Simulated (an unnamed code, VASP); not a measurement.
# Be3N2 in two plane-wave programs, part 2 of 2

Wanted: the spread between two codes on one cell, functional and k mesh. The cell is taken from a series of runs on this material, whose earlier steps may have relaxed, scaled, displaced or heated it; both programs get it as it stands.

VASP 6.6.1 and the unnamed code.

So far. Step 2 (VASP: single point, HSE06): The run ends at a pressure of -1.49 GPa, with forces up to 0.048 eV/Å.

## Step 3: unnamed code: single point, HSE06

Level of this step: the unnamed code beside VASP: Kohn-Sham DFT, plane waves, HSE06 (unnamed code).

The unnamed code runs on its PAW soft_1 files.

The same cell, functional and mesh now go to the unnamed code, which takes its cutoff from its data sets.

Contents of input.yaml:

```yaml
crystal:
  lattice:
    - [1.4127060302, 0.819724831, 4.8662156628]
    - [-1.4127060302, 0.819724831, 4.8662156628]
    - [0.0, -1.639449662, 4.8662156628]
  atoms:
    - { symbol: Be, position: [0.8597025183, 0.8597025183, 0.8577909152] }
    - { symbol: Be, position: [0.3166852378, 0.3166852378, 0.3193968336] }
    - { symbol: Be, position: [0.0890922078, 0.0890922078, 0.0885105965] }
    - { symbol: "N", position: [0.2040940048, 0.2040940048, 0.2039872475] }
    - { symbol: "N", position: [0.7085260313, 0.7085260313, 0.7084144073] }
kpoints:
  mp_grid: { grid: [6, 6, 6] }
  band_path:
    path:
      - [0.0, 0.0, 0.0]
      - [-0.5, -0.5, -0.5]
      - [-0.5, -0.1855841, -0.8144159]
      - [-0.1855841, 0.1855841, -0.5]
      - [0.0, 0.0, -0.5]
      - [0.0, 0.34279205, -0.34279205]
      - [-0.34279205, 0.0, -0.65720795]
      - [-0.5, 0.0, -0.5]
    npoints: 1
hamiltonian:
  xc: hse06
  pseudopotentials: { kind: paw, paw: { folder: soft_1 } }
scf:
  occupations: { method: fixed }
  n_extra_bands: 5
output:
  eigenvalues: true
```

The run is started by

```console
$ dft run input.yaml --threads 3 --pin off --max-ram 92160MiB --backend cuda --events-out ev --progress --plain --runs-dir out --devices 1 --max-vram 13GiB
```

Numbers of over 12 decimals in the logs are rounded to 6 here.

Output:

```text
basis.fft_grid_basis auto: the FFT boxes are laid along the combinations [[1, -1, 0], [1, 0, -1], [1, 0, 0]] of the cell's own vectors, 2.825, 2.836 and 5.133 Å long. The dense box has 20×20×36 points. Along the cell's own vectors, as sized, it would have 36×36×36, 3.24 times as many. Of the 2 symmetry operations that the crystal satisfies within crystal.symmetry.tolerance (time reversal apart; of a slab, those that  [...]
scf.n_extra_bands = 5 over 8 filled bands (N_el = 16.0): the run solves 13 bands
GPUs: using 1 of 1 available (devices: 1).
Engine: dft, x86_64-unknown-linux-gnu
Pseudopotentials: kind: paw
Pseudopotential: Be, paw, valence charge 2, recommended cutoff 420 eV (normal), soft_1/Be.paw
Pseudopotential: N, paw, valence charge 5, recommended cutoff 420 eV (normal), soft_1/N.paw
Functional definition: HSE06
  parameter a = 0.25
  parameter omega = 0.11/bohr
  exchange = pbe_x - a*pbe_x_sr(omega) + a*exact_x_sr(omega)
  correlation = pbe_c
davidson cushion auto → on  (no smearing: the cushion is to keep the highest requested band from converging to the state above it; pin scf.eigensolver.cushion to override)
device memory: the entry about to start is reckoned to put 1.0 GiB on a device that reports 29.5 GiB free (of which the cap on the GPU budget leaves the run 13.0 GiB)
GPU FFT provider: cuFFT
GPU libraries: cuBLAS 13.8.2, cuFFT 12.4.0, cuSOLVER 12.3.4
Crystal: 5 atoms, lattice volume = 33.811 Å³
Basis set: ecut = 420 eV, 671 PW (Γ), FFT grids on a1−a2, a1−a3, a1
Bands: 13, of which v1, the nominal top of the filled ones, is band 8 counted from 1 (7 counted from 0)
Symmetry: 2 space group operations
Space group: Cm (ITA 8), of the structure as read, at distance tolerance 3.2e-5 Å
k-points: 68 of 216 (time reversal used)
Non-local potential: Be, projectors of the file, l = 0: 2, l = 1: 2, l = 2: 1
Non-local potential: N, projectors of the file, l = 0: 2, l = 1: 2, l = 2: 1
PAW form: soft (Blöchl's): semilocal exchange-correlation on the pseudo side does not see the compensation charge
PAW frozen core: Be, regenerated for the run's functional, and the local potential with it (the file was generated under x = pbe(κ = 0.804, μ = 0.219515), c = pbe(β = 0.066725))
PAW frozen core: N, regenerated for the run's functional, and the local potential with it (the file was generated under x = pbe(κ = 0.804, μ = 0.219515), c = pbe(β = 0.066725))
PAW one-centre angular grid: Be, 110 points (default); XC on 64 Gauss nodes
PAW one-centre angular grid: N, 110 points (default); XC on 64 Gauss nodes
Initial density: superposition of atomic densities (chi_scale 0.1, normalization cell, long waves kept (reshape's long-wave potential 0.01 eV rms))
Initial wavefunctions: pseudopotential atomic-orbital guess
GPU buffer pool allocated for 14400 grid points (all kernels)
GPU transforms: local potential and band sums: pruned to the plane-wave sphere, on 20×20×36
Functional: x = pbe(κ = 0.804, μ = 0.219515), c = pbe(β = 0.066725), warm-up for x = pbe(κ = 0.804, μ = 0.219515) + 0.25 (exact − pbe) at short range (hse, ω = 0.207870 Å⁻¹), c = pbe(β = 0.066725); HSE06 as pw.x's `hse` composes it (authors' and Libxc's form: `xc: wpbeh`)
SCF iter   1: F=—  HF=-1053.148417 eV  |F-HF|=—  |Δ(HF+E_count)|=         —  Δρ=1.24e-1  dr2=6.00e0  ethr=1.00e-1  ⟨swp⟩=5.2  Hψ=3524  notcnv=0
preconditioner: auto → none  [insulator: Δε(μ)=4.384 eV  Ē_g=15.906 eV  n_scr=2 (ndim 8)  ℏωp=25.5 eV  f_vac=0.000]
SCF iter   2: F=—  HF=-1051.511693 eV  |F-HF|=—  |Δ(HF+E_count)|=    1.64e0  Δρ=6.20e-2  dr2=7.61e-1  ethr=3.75e-2  ⟨swp⟩=3.0  Hψ=2508  notcnv=0
SCF iter   3: F=—  HF=-1051.324896 eV  |F-HF|=—  |Δ(HF+E_count)|=   1.87e-1  Δρ=2.17e-2  dr2=9.15e-2  ethr=4.76e-3  ⟨swp⟩=3.0  Hψ=2258  notcnv=0
SCF iter   4: F=—  HF=-1051.338501 eV  |F-HF|=—  |Δ(HF+E_count)|=   1.36e-2  Δρ=1.11e-2  dr2=5.08e-2  ethr=5.72e-4  ⟨swp⟩=3.0  Hψ=2396  notcnv=0
iter 5 solved again at ethr=4.56e-6 eV; its pass at ethr=3.17e-4 eV (dr2=7.29e-4 eV) is discarded
SCF iter   5: F=-1051.324437 eV  HF=-1051.324931 eV  |F-HF|=4.94e-4  |Δ(HF+E_count)|=   1.36e-2  Δρ=1.55e-3  dr2=7.02e-4  ethr=4.56e-6  ⟨swp⟩=3.8  Hψ=4810  notcnv=0
SCF 1 stopped early in 5 iterations: F = -1051.324437 eV  dr2 = 7.02e-4
  greatest PAW one-centre occupation: 0.790 electrons in one spin orbital (limit 2), on the N atom at site 3 (counted from 0), in its partial waves of l = 0
device memory: the entry about to start is reckoned to put 1.7 GiB (of the 1.8 GiB reckoned in all, the device holds 0.1 GiB already) on a device that reports 27.3 GiB free (of which the cap on the GPU budget leaves the run 12.9 GiB)
GPU FFT provider: cuFFT
GPU libraries: cuBLAS 13.8.2, cuFFT 12.4.0, cuSOLVER 12.3.4
Initial density: handed on by an earlier stage of this run
Initial wavefunctions: those handed on with the density
GPU buffer pool allocated for 14400 grid points (all kernels)
GPU transforms: local potential and band sums: pruned to the plane-wave sphere, on 20×20×36
Functional: x = pbe(κ = 0.804, μ = 0.219515) + 0.25 (exact − pbe) at short range (hse, ω = 0.207870 Å⁻¹), c = pbe(β = 0.066725); HSE06 as pw.x's `hse` composes it (authors' and Libxc's form: `xc: wpbeh`)
Exchange kernel: α = 0.2500, screened, ω = 0.2079 Å⁻¹, Wigner–Seitz truncation, v(0) = 1039.9942 eV·Å³, q-mesh 6×6×6, nearest image of the exchange supercell L = 16.95 Å, pair-density grid 18×18×36, without the augmentation charges, whose exchange is taken in its separable form by FFT convolution over the k-point mesh (the finest that the files' search goes to), smooth part of the exact exchange by density-matrix convolution in up to 1.96 GiB of GPU memory as planned if the GPU has room (build and FFT work areas not counted)
Frozen-core exchange: fock
SCF iter   1: F=—  HF=-1051.774785 eV  |F-HF|=—  |Δ(HF+E_count)|=         —  Δρ=6.53e-3  dr2=8.98e-3  ethr=4.39e-5  ⟨swp⟩=6.2  Hψ=4064  notcnv=0
preconditioner: auto → none  [insulator: Δε(μ)=3.975 eV  Ē_g=17.214 eV  n_scr=2 (ndim 8)  ℏωp=25.5 eV  f_vac=0.000]
SCF iter   2: F=—  HF=-1051.771814 eV  |F-HF|=—  |Δ(HF+E_count)|=   2.97e-3  Δρ=2.39e-3  dr2=1.52e-3  ethr=4.39e-5  ⟨swp⟩=2.0  Hψ=2042  notcnv=0
SCF iter   3: F=—  HF=-1051.775760 eV  |F-HF|=—  |Δ(HF+E_count)|=   3.95e-3  Δρ=8.32e-4  dr2=1.41e-4  ethr=7.04e-6  ⟨swp⟩=3.6  Hψ=2834  notcnv=0
SCF iter   4: F=—  HF=-1051.775722 eV  |F-HF|=—  |Δ(HF+E_count)|=   3.82e-5  Δρ=9.07e-5  dr2=1.02e-5  ethr=7.93e-7  ⟨swp⟩=3.0  Hψ=2342  notcnv=0
SCF iter   5: F=-1051.775754 eV  HF=-1051.775754 eV  |F-HF|=5.56e-7  |Δ(HF+E_count)|=   3.25e-5  Δρ=7.89e-5  dr2=1.20e-6  ethr=4.30e-8  ⟨swp⟩=4.4  Hψ=3126  notcnv=0  defer=9
SCF 2 stopped early in 5 iterations: F = -1051.775754 eV  dr2 = 1.20e-6
  greatest PAW one-centre occupation: 0.792 electrons in one spin orbital (limit 2), on the N atom at site 3 (counted from 0), in its partial waves of l = 0
hybrid outer 1: dexx = +4.776e-3 eV, tail = 9.11e-6 eV
GPU FFT provider: cuFFT
GPU libraries: cuBLAS 13.8.2, cuFFT 12.4.0, cuSOLVER 12.3.4
GPU buffer pool allocated for 14400 grid points (all kernels)
GPU transforms: local potential and band sums: pruned to the plane-wave sphere, on 20×20×36
Exchange kernel: α = 0.2500, screened, ω = 0.2079 Å⁻¹, Wigner–Seitz truncation, v(0) = 1039.9942 eV·Å³, q-mesh 6×6×6, nearest image of the exchange supercell L = 16.95 Å, pair-density grid 18×18×36, without the augmentation charges, whose exchange is taken in its separable form by FFT convolution over the k-point mesh (the finest that the files' search goes to), smooth part of the exact exchange by density-matrix convolution in up to 1.96 GiB of GPU memory as planned if the GPU has room (build and FFT work areas not counted)
Frozen-core exchange: fock
SCF iter   1: F=—  HF=-1051.775727 eV  |F-HF|=—  |Δ(HF+E_count)|=         —  Δρ=2.80e-5  dr2=3.89e-7  ethr=2.85e-7  ⟨swp⟩=3.2  Hψ=2210  notcnv=0
preconditioner: auto → none  [insulator: Δε(μ)=3.995 eV  Ē_g=17.209 eV  n_scr=2 (ndim 8)  ℏωp=25.5 eV  f_vac=0.000]
iter 2 solved again at ethr=1.70e-10 eV; its pass at ethr=1.83e-9 eV (dr2=2.72e-8 eV) is discarded
SCF iter   2: F=-1051.775727 eV  HF=-1051.775727 eV  |F-HF|=4.61e-9  |Δ(HF+E_count)|=   4.43e-8  Δρ=1.21e-5  dr2=3.70e-8  ethr=1.70e-10  ⟨swp⟩=2.1  Hψ=5029  notcnv=0
SCF 3 converged in 2 iterations: F = -1051.775727 eV  dr2 = 3.70e-8
hybrid outer 2: dexx = +6.845e-8 eV, tail = 9.13e-8 eV, Δε = 1.43e-3 eV (about 1.75e-4 eV left of the loop's levels)
device memory: the entry about to start is reckoned to put 0.3 GiB on a device that reports 28.6 GiB free (of which the cap on the GPU budget leaves the run 13.0 GiB)
NSCF: frozen V_eff on 8 k-points
hybrid SCF converged: 2 outer / 7 inner (+5 warm-up), last move |dexx| = 6.85e-8 eV, tail = 9.13e-8 eV
Stability not checked: this state was not tested for a lower state beside it, because the functional holds exact exchange (a hybrid, or Hartree-Fock), whose exchange loop this test does not read (fock_operator; see scf.lower_state_search)
Free energy (F): -1051.775727 eV
Frozen-core exchange: fock
Harris-Foulkes:  -1051.775727 eV  (|F-HF|=4.61e-9)
Internal energy: -1051.775727 eV  (E = F + TS)
E sigma→0 (E₀):  -1051.775727 eV
Fermi energy:    7.157236 eV
--- Per-component energies (eV) ---
  E_band       = 6.231468
  E_kinetic    = 329.974397
  E_local      = -379.031539  (includes V_loc(G=0)·N_el)
  E_nonlocal   = 79.441253
  E_hartree    = 130.819331
  E_xc         = -148.337155
  E_vxc        = -173.961464  (∫ρ·V_xc dr)
  E_exx        = -36.555330  (= α·E_x^exact, valence–valence)
  E_paw        = -431.894408  (= ΣΔE_a)
  E_vpaw       = -38.718961  (= ΣTr[D̂ρ^β])
  E_aug_tail   = 0.001739  (compensation charges beyond the density's cutoff)
  E_ewald      = -596.124020
  E_core_change = -0.069995  (= ΣΔE_core)
  E_smearing   = -0.000000  (= −TS)
  E_closure    = -0.000000  (closes the sum)
  Σ components = -1051.775727   (vs F -1051.775727, Δ=2.27e-13)
--- Band table (eV; the first three rows and the last of 68) ---
  k-point 0: bands = [... 4 lower, 5.9289, 6.6869, 7.1177, 7.1572, 14.7050, 16.5821, 17.1173, 17.2025, ... 1 higher]
  k-point 1: bands = [... 4 lower, 5.3545, 5.3856, 6.4418, 6.4665, 15.5860, 16.3296, 17.9512, 18.4446, ... 1 higher]
  k-point 2: bands = [... 4 lower, 2.7475, 4.4282, 5.3579, 5.4400, 14.8325, 15.9304, 18.7859, 19.0644, ... 1 higher]
  k-point 67: bands = [... 4 lower, 6.1789, 6.1952, 6.7268, 6.7720, 15.7808, 17.6846, 17.9213, 18.0132, ... 1 higher]
```

Elapsed: 34 s, on 1 × NVIDIA H100 80GB HBM3 (shared by up to 6 runs) with 3 threads of AMD EPYC 7R13 (Zen 3), shared host; peak memory 1.7 GiB.

Reading the cycles: dr2 is the Hartree energy of the density residual (eV), the measure of convergence; HF is the Harris–Foulkes estimate of the energy, which meets the free energy F at convergence.

## Step 4: Comparison

Known differences besides the potentials themselves: exact exchange at q = 0 is treated differently, which shows on coarse meshes; VASP keeps PBE cores, the unnamed code makes them for the functional; fixed occupations in the unnamed code, narrow Gaussian smearing in VASP; the cutoff is 420 eV in the unnamed code and 520 eV in VASP; VASP takes a coarser grid for exact exchange (PRECFOCK = Fast). Total energies have different zeros and are not compared.

Compared:

| quantity | unnamed code | VASP | difference |
| --- | --- | --- | --- |
| gap on the k mesh (eV) | 3.995 | 3.978 | +0.017 |

A gap on the mesh is an upper bound, since the band edges may lie between its points.

## Step 5: Results

| Quantity | Value |
| --- | --- |
| difference in gap on the k mesh (single point, HSE06) | 0.017 eV |

The difference in gap on the k mesh is 0.017 eV (single point, HSE06), within the 0.08 eV picked in this series as the mark of a large difference. How closely two codes agree says nothing of how well the functional describes the real material.

[Lines on the potential files, build, host, timing and source positions are cut from VASP's logs without a mark.]

[Logs are printed without paths, hosts, clocks, repeated set-up lines and the standing remarks that a program may print on its own settings, such as how far it seeks lower states.]

[Hosts, paths, dates, database ids (printed as entryN), source tags and the programs' standing remarks are cut or masked in the printed files.]

[VASP runs that did not converge can be left out without a line of their own.]
